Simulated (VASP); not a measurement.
# SrMg3 (P-6m2) in VASP: single point with r2SCAN

Aim: the single point of SrMg3 with r2SCAN.

All numbers are computed with VASP 6.6.1; they aren't measurements. Logs are shortened: lines on timing, memory, paths and dates and some standing lists are left out, and cuts for length are marked.

**1. The cell of the first run**

It takes space group P-6m2 (No. 187, hexagonal). The conventional cell has a = 3.621 Å, b = 3.621 Å, c = 11.759 Å, α = 90.00°, β = 90.00°, γ = 120.00°. Sr (site symmetry -6m2) has 6 Sr at 3.62 Å and 6 Mg at 3.86 Å within 4.8 Å. Mg (site symmetry -6m2) has 12 Mg at 3.37 to 3.62 Å within 4.4 Å. Mg (site symmetry 3m) has 9 Mg at 3.37 to 3.62 Å and 3 Sr at 3.86 Å within 4.4 Å.

**2. Single point, r2SCAN (strained)**

Contents of POSCAR:

```
SrMg3
1.0
    3.6209986408      0.0000000000      0.0000000000
   -1.8104993204      3.1358768100      0.0000000000
    0.0000000000      0.0000000000     11.7593520614
Sr Mg
1 3
Direct
    0.6666666700      0.3333333300      0.5000000000
    0.6666666700      0.3333333300      0.0000000000
    0.0000000000      0.0000000000      0.2243027488
    0.0000000000      0.0000000000      0.7756972512
```

Contents of INCAR.step1:

```
PREC     = Accurate       # precision mode
ENCUT    = 520            # plane-wave cutoff, eV
ISMEAR   = 0              # smearing method
SIGMA    = 0.1            # smearing width, eV
LREAL    = False          # projectors in reciprocal space
LASPH    = True           # aspherical terms in the spheres
NELM     = 100            # most SCF steps
NBANDS   = 16             # bands
GGA      = PE             # functional
ALGO     = Normal         # electronic algorithm
EDIFF    = 1E-4           # SCF threshold, eV
LWAVE    = True           # write WAVECAR
LCHARG   = False          # write CHGCAR
```

Contents of INCAR.step2:

```
PREC     = Accurate       # precision mode
ENCUT    = 520            # plane-wave cutoff, eV
EDIFF    = 1E-7           # SCF threshold, eV
ISMEAR   = 0              # smearing method
SIGMA    = 0.1            # smearing width, eV
LREAL    = False          # projectors in reciprocal space
LASPH    = True           # aspherical terms in the spheres
NELM     = 100            # most SCF steps
ALGO     = Normal         # electronic algorithm
ISIF     = 2              # what is computed and relaxed
LWAVE    = False          # write WAVECAR
LCHARG   = True           # write CHGCAR
METAGGA  = R2SCAN         # meta-GGA
LMIXTAU  = True         
LELF     = True           # ELF
LVHAR    = True         
NBANDS   = 16             # bands
ISTART   = 1
```

Contents of KPOINTS:

```
Automatic mesh
0
Gamma
  15 15 4
```

Potentials or basis: VASP PAW PBE potentials, release 64 (Sr_sv, Mg).

Launch:

```
$ cat potpaw_PBE.64/Sr_sv/POTCAR potpaw_PBE.64/Mg/POTCAR > POTCAR
$ cp INCAR.step1 INCAR
$ mpirun -np 1 vasp_std > vasp.out
$ cp INCAR.step2 INCAR
$ mpirun -np 1 vasp_std > vasp.out
```

OUTCAR:

```text
PREC = Accurate
   ENCUT = 520
   EDIFF = 1E-7
   ISMEAR = 0
   LREAL = False
   LASPH = True
   NELM = 100
   ISIF = 2
   METAGGA = R2SCAN
   ISTART = 1

 ion  position               nearest neighbor table
   1  0.667  0.333  0.500-   3 3.86   4 3.86   3 3.86   4 3.86   3 3.86   4 3.86
   2  0.667  0.333  0.000-   3 3.37   4 3.37   3 3.37   4 3.37   3 3.37   4 3.37
   3  0.000  0.000  0.224-   2 3.37   2 3.37   2 3.37   1 3.86   1 3.86   1 3.86
   4  0.000  0.000  0.776-   2 3.37   2 3.37   2 3.37   1 3.86   1 3.86   1 3.86

  LATTYP: Found a hexagonal cell.
 ALAT       =     3.6209986408
 C/A-ratio  =     3.2475439037

  Lattice vectors:

 A1 = (   3.6209986408,   0.0000000000,   0.0000000000)
 A2 = (  -1.8104993204,   3.1358768100,   0.0000000000)
 A3 = (   0.0000000000,   0.0000000000,  11.7593520614)

Analysis of symmetry for initial positions (statically):
=====================================================================
 Subroutine PRICEL returns:
 Original cell was already a primitive cell.

 Routine SETGRP: Setting up the symmetry group for a
 hexagonal supercell.

 Subroutine GETGRP returns: Found 12 space group operations
 (whereof 12 operations were pure point group operations)
 out of a pool of 24 trial point group operations.

The static configuration has the point symmetry D_3h.

Analysis of symmetry for dynamics (positions and initial velocities):
=====================================================================
 Subroutine PRICEL returns:
 Original cell was already a primitive cell.

 Routine SETGRP: Setting up the symmetry group for a
 hexagonal supercell.

 Subroutine GETGRP returns: Found 12 space group operations
 (whereof 12 operations were pure point group operations)
 out of a pool of 24 trial point group operations.

The dynamic configuration has the point symmetry D_3h.

 Subroutine INISYM returns: Found 12 space group operations
 (whereof 12 operations are pure point group operations),
 and found     1 'primitive' translations

----------------------------------------------------------------------------------------

                                     Primitive cell

  volume of cell :     133.5275

  direct lattice vectors                    reciprocal lattice vectors
     3.620998641  0.000000000  0.000000000     0.276166908  0.159445039  0.000000000
    -1.810499320  3.135876810  0.000000000     0.000000000  0.318890078  0.000000000
     0.000000000  0.000000000 11.759352061     0.000000000  0.000000000  0.085038699

  length of vectors
     3.620998641  3.620998641 11.759352061     0.318890078  0.318890078  0.085038699

  position of ions in fractional coordinates (direct lattice)
     0.666666670  0.333333330  0.500000000
     0.666666670  0.333333330  0.000000000
     0.000000000  0.000000000  0.224302749
     0.000000000  0.000000000  0.775697251

  ion indices of the primitive-cell ions
   primitive index   ion index
                 1           1
                 2           2
                 3           3
                 4           4

----------------------------------------------------------------------------------------

 KPOINTS: Automatic mesh

Automatic generation of k-mesh.
 Grid dimensions read from file:
 generate k-points for:   15   15    4

 Generating k-lattice:

  Cartesian coordinates                     Fractional coordinates (reciprocal lattice)
     0.018411127  0.010629669  0.000000000     0.066666667  0.000000000  0.000000000
     0.000000000  0.021259339  0.000000000     0.000000000  0.066666667  0.000000000
     0.000000000  0.000000000  0.021259675     0.000000000  0.000000000  0.250000000

  Length of vectors
     0.021259339  0.021259339  0.021259675

  Shift w.r.t. Gamma in fractional coordinates (k-lattice)
     0.000000000  0.000000000  0.000000000

 Subroutine IBZKPT returns following result:
 ===========================================

 Found     81 irreducible k-points:

 Following reciprocal coordinates:
            Coordinates               Weight
  0.000000  0.000000  0.000000      1.000000
  0.066667  0.000000  0.000000      6.000000
  0.133333  0.000000  0.000000      6.000000
  0.200000  0.000000  0.000000      6.000000
  0.266667  0.000000  0.000000      6.000000
  0.333333  0.000000  0.000000      6.000000
[... 16 lines left out ...]
  0.333333  0.200000  0.000000     12.000000
  0.400000  0.200000  0.000000      6.000000
 [... further k-points ...]
   k-points           NKPTS =     81   k-points in BZ     NKDIM =     81   number of bands    NBANDS=     16
   number of dos      NEDOS =    301   number of ions     NIONS =      4
   total plane-waves  NPLWV =  70560
   dimension x,y,z NGX =    28 NGY =   28 NGZ =   90
   dimension x,y,z NGXF=    56 NGYF=   56 NGZF=  180
   ions per type =               1   3
   NGX,Y,Z   is equivalent  to a cutoff of  12.86, 12.86, 12.72 a.u.
   NGXF,Y,Z  is equivalent  to a cutoff of  25.71, 25.71, 25.45 a.u.
 SYSTEM =  unknown system
   PREC   = accura    normal or accurate (medium, high low for compatibility)
   ISTART =      1    job   : 0-new  1-cont  2-samecut
   ICHARG =      0    charge: 1-file 2-atom 10-const
   ISPIN  =      1    spin polarized calculation?
   LNONCOLLINEAR =      F non collinear calculations
   LSORBIT =      F    spin-orbit coupling
   LASPH  =      T    aspherical Exc in radial PAW
   ENCUT  =  520.0 eV  38.22 Ry    6.18 a.u.   6.73  6.73 21.86*2*pi/ulx,y,z
   NELM   =    100;   NELMIN=  2; NELMDL=  0     # of ELM steps
   EDIFF  = 0.1E-06   stopping-criterion for ELM
   LREAL  =      F    real-space projection
   EDIFFG = 0.1E-05   stopping-criterion for IOM
   NSW    =      0    number of steps for IOM
   IBRION =     -1    ionic relax: 0-MD 1-quasi-New 2-CG
   NFREE  =      0    steps in history (QN), initial steepest desc. (CG)
   ISIF   =      2    stress and relaxation
   ISYM   =      2    0-nonsym 1-usesym 2-fastsym
   POTIM  = 0.5000    time-step for ionic-motion
   TEBEG  =    0.0;   TEEND  =   0.0 temperature during run
   PSTRESS=    0.0 pullay stress
   NELECT =      16.0000    total number of electrons
   NUPDOWN=      -1.0000    fix difference up-down
   EMIN   =  10.00;   EMAX   =-10.00  energy-range for DOS
   EFERMI =   0.00;   METHOD = LEGACY
   ISMEAR =     0;   SIGMA  =   0.10  broadening in eV -4-tet -1-fermi 0-gaus
   EFERMI_NEDOS =   21; number of points for ismear=-14 and -15
   IALGO  =     38    algorithm
   IMIX   =      4    mixing-type and parameters
     AMIX     =   0.40;   BMIX     =  1.00
     AMIX_MAG =   1.60;   BMIX_MAG =  1.00
  volume/ion in A,a.u.               =      33.38       225.27
  Fermi-wavevector in a.u.,A,eV,Ry     =   0.807095  1.525188  8.862864  0.651402
  Thomas-Fermi vector in A             =   1.915650
   LORBIT       =      0    0 simple, 1 ext, 2 COOP (PROOUT), +10 PAW based schemes
   METAGGA = R2SCAN    functional components
   LHFCALC =     F    Hartree Fock is set to
   AEXX    =    0.0000 exact exchange contribution
   IVDW    =     0    specifies the selected vdW correction
   LEPSILON=     F    determine dielectric tensor
   LRPA    =     F    only Hartree local field effects (RPA)
 non-spin polarized calculation
 Gauss-broadening in eV      SIGMA  =   0.10
  energy-cutoff  :      520.00
  volume of cell :      133.53
 maximum number of plane-waves:      3620
 NGX is ok and might be reduce to    28
   NGX = 13   NGY = 13   NGZ = 43

 number of electron      16.0000000 magnetization

 Free energy of the ion-electron system (eV)
  ---------------------------------------------------
  ext. energy  EPLUGINS =         0.00000000
  ---------------------------------------------------
  free energy    TOTEN  =       -26.56432966 eV

  energy without entropy =      -26.55064446  energy(sigma->0) =      -26.55748706

 E-fermi :   1.6756     XC(G=0):  -8.3255

 val. band max:        1.6725522623   @ k =   0.4000   0.1333   0.2500
 cond. band min:       1.6771767701   @ k =   0.1333   0.1333   0.0000
 fundamental gap:      0.0046245078
 Fermi energy:         1.6756446243

 k-point     1 :       0.0000    0.0000    0.0000
  band No.  band energies     occupation
      1     -35.9307      2.00000
      2     -17.2621      2.00000
      3     -17.0438      2.00000
      4     -17.0438      2.00000
      5      -4.2466      2.00000
      6      -2.9709      2.00000
[... 8 lines left out ...]
     15       7.4364      0.00000
     16       9.6339      0.00000

 k-point     2 :       0.0667    0.0000    0.0000
  band No.  band energies     occupation
      1     -35.9272      2.00000
      2     -17.2567      2.00000
      3     -17.0772      2.00000
      4     -17.0510      2.00000
      5      -4.1724      2.00000
      6      -2.9018      2.00000
[... 8 lines left out ...]
     15       7.7167      0.00000
     16       9.3155      0.00000

 k-point     3 :       0.1333    0.0000    0.0000
  band No.  band energies     occupation
      1     -35.9173      2.00000
      2     -17.2414      2.00000
      3     -17.1702      2.00000
      4     -17.0711      2.00000
      5      -3.9505      2.00000
      6      -2.6948      2.00000
[... 8 lines left out ...]
     15       7.7111      0.00000
     16       8.0179      0.00000

 k-point     4 :       0.2000    0.0000    0.0000
  band No.  band energies     occupation
      1     -35.9026      2.00000
      2     -17.3041      2.00000
      3     -17.2187      2.00000
      4     -17.1006      2.00000
      5      -3.5826      2.00000
      6      -2.3516      2.00000
[... 8 lines left out ...]
     15       6.9031      0.00000
     16       7.3954      0.00000

 k-point     5 :       0.2667    0.0000    0.0000
  band No.  band energies     occupation
      1     -35.8857      2.00000
      2     -17.4534      2.00000
      3     -17.1926      2.00000
      4     -17.1342      2.00000
      5      -3.0713      2.00000
      6      -1.8752      2.00000
[... 8 lines left out ...]
     15       6.5225      0.00000
     16       6.6326      0.00000

 k-point     6 :       0.3333    0.0000    0.0000
  band No.  band energies     occupation
      1     -35.8694      2.00000
      2     -17.5923      2.00000
      3     -17.1674      2.00000
      4     -17.1659      2.00000
      5      -2.4194      2.00000
      6      -1.2712      2.00000
[... 8 lines left out ...]
     15       6.3984      0.00000
     16       6.9035      0.00000
[... 267 lines left out ...]
 k-point    21 :       0.2000    0.2000    0.0000
  band No.  band energies     occupation
      1     -35.8655      2.00000
      2     -17.5601      2.00000
      3     -17.2448      2.00000
      4     -17.1613      2.00000
      5      -2.2738      2.00000
      6      -1.1353      2.00000
[... 8 lines left out ...]
     15       5.5180      0.00000
     16       6.0667      0.00000

 k-point    22 :       0.2667    0.2000    0.0000
  band No.  band energies     occupation
      1     -35.8535      2.00000
      2     -17.6244      2.00000
      3     -17.3072      2.00000
      4     -17.1427      2.00000
      5      -1.5560      2.00000
      6      -0.4758      2.00000
[... 8 lines left out ...]
     15       5.3873      0.00000
     16       5.6603      0.00000

 k-point    23 :       0.3333    0.2000    0.0000
  band No.  band energies     occupation
      1     -35.8453      2.00000
      2     -17.6645      2.00000
      3     -17.3526      2.00000
      4     -17.1300      2.00000
      5      -0.7049      2.00000
      6       0.2906      2.00000
[... 8 lines left out ...]
     15       5.1568      0.00000
     16       5.3693      0.00000

 k-point    24 :       0.4000    0.2000    0.0000
  band No.  band energies     occupation
      1     -35.8424      2.00000
      2     -17.6779      2.00000
      3     -17.3692      2.00000
      4     -17.1255      2.00000
      5       0.1819      2.00000
      6       0.3748      2.00000
[... 8 lines left out ...]
     15       5.2508      0.00000
     16       5.2754      0.00000

 [... further k-points ...]
[... 5 lines left out ...]
  --------------------------------------------------------------------------------------
  -------------------------------------------------------------------------------------
  Total       -1.3681660     -1.3681660     -3.5961950      0.0000000      0.0000000      0.0000000
  in kB      -16.4164272    -16.4164272    -43.1502255      0.0000000      0.0000000      0.0000000
  external PRESSURE =     -25.3276933 kB  Pullay stress =       0.0000000 kB

 VOLUME and BASIS-vectors are now :
 -----------------------------------------------------------------------------
  energy-cutoff  :      520.00
  volume of cell :      133.53
      direct lattice vectors                 reciprocal lattice vectors
     3.620998641  0.000000000  0.000000000     0.276166908  0.159445039  0.000000000
    -1.810499320  3.135876810  0.000000000     0.000000000  0.318890078  0.000000000
     0.000000000  0.000000000 11.759352061     0.000000000  0.000000000  0.085038699

 POSITION                                       TOTAL-FORCE (eV/Angst)
 -----------------------------------------------------------------------------------
      1.81050      1.04529      5.87968         0.000000      0.000000      0.000000
      1.81050      1.04529      0.00000        -0.000000      0.000000      0.000000
      0.00000      0.00000      2.63765        -0.000000      0.000000      0.012316
      0.00000      0.00000      9.12170        -0.000000      0.000000     -0.012316
 -----------------------------------------------------------------------------------
    total drift:                               -0.000016      0.000009      0.000000

  FREE ENERGIE OF THE ION-ELECTRON SYSTEM (eV)
  ---------------------------------------------------
  free  energy   TOTEN  =       -26.5643296550 eV

  energy  without entropy=      -26.5506444555  energy(sigma->0) =      -26.55748706
```

Run time: 8.1 min. Hardware: 1 thread of Intel Xeon Platinum 8488C (Sapphire Rapids), shared host; peak memory 0.4 GiB.

What came out:

| Item | Value |
| --- | --- |
| Free energy | -26.5643 eV |
| Pressure | -2.5 GPa |
| Largest force | 0.012 eV/Å |
| Band gap on the k mesh | zero (bands 8 and 9 overlap by 1.33 eV) |

Forces in eV/Å, atoms in the order of the input:
```
Sr   0.000  0.000  0.000
Mg   0.000  0.000  0.000
Mg   0.000  0.000  0.012
Mg   0.000  0.000 -0.012
```

Levels at points of the mesh, in eV from the Fermi level:
| k point | band 6 | band 7 | band 8 | band 9 | band 10 | band 11 |
| --- | --- | --- | --- | --- | --- | --- |
| (0.00, 0.00, 0.00) | -4.65 | -3.84 | -1.09 | -0.81 | 2.57 | 3.27 |
| (0.00, 0.00, 0.50) | -5.00 | -2.80 | -2.65 | 0.29 | 2.18 | 3.27 |

Caveat: the cell differs from its parent crystal (strained); the PAW data sets were made with another functional, which shifts forces and pressure a little.
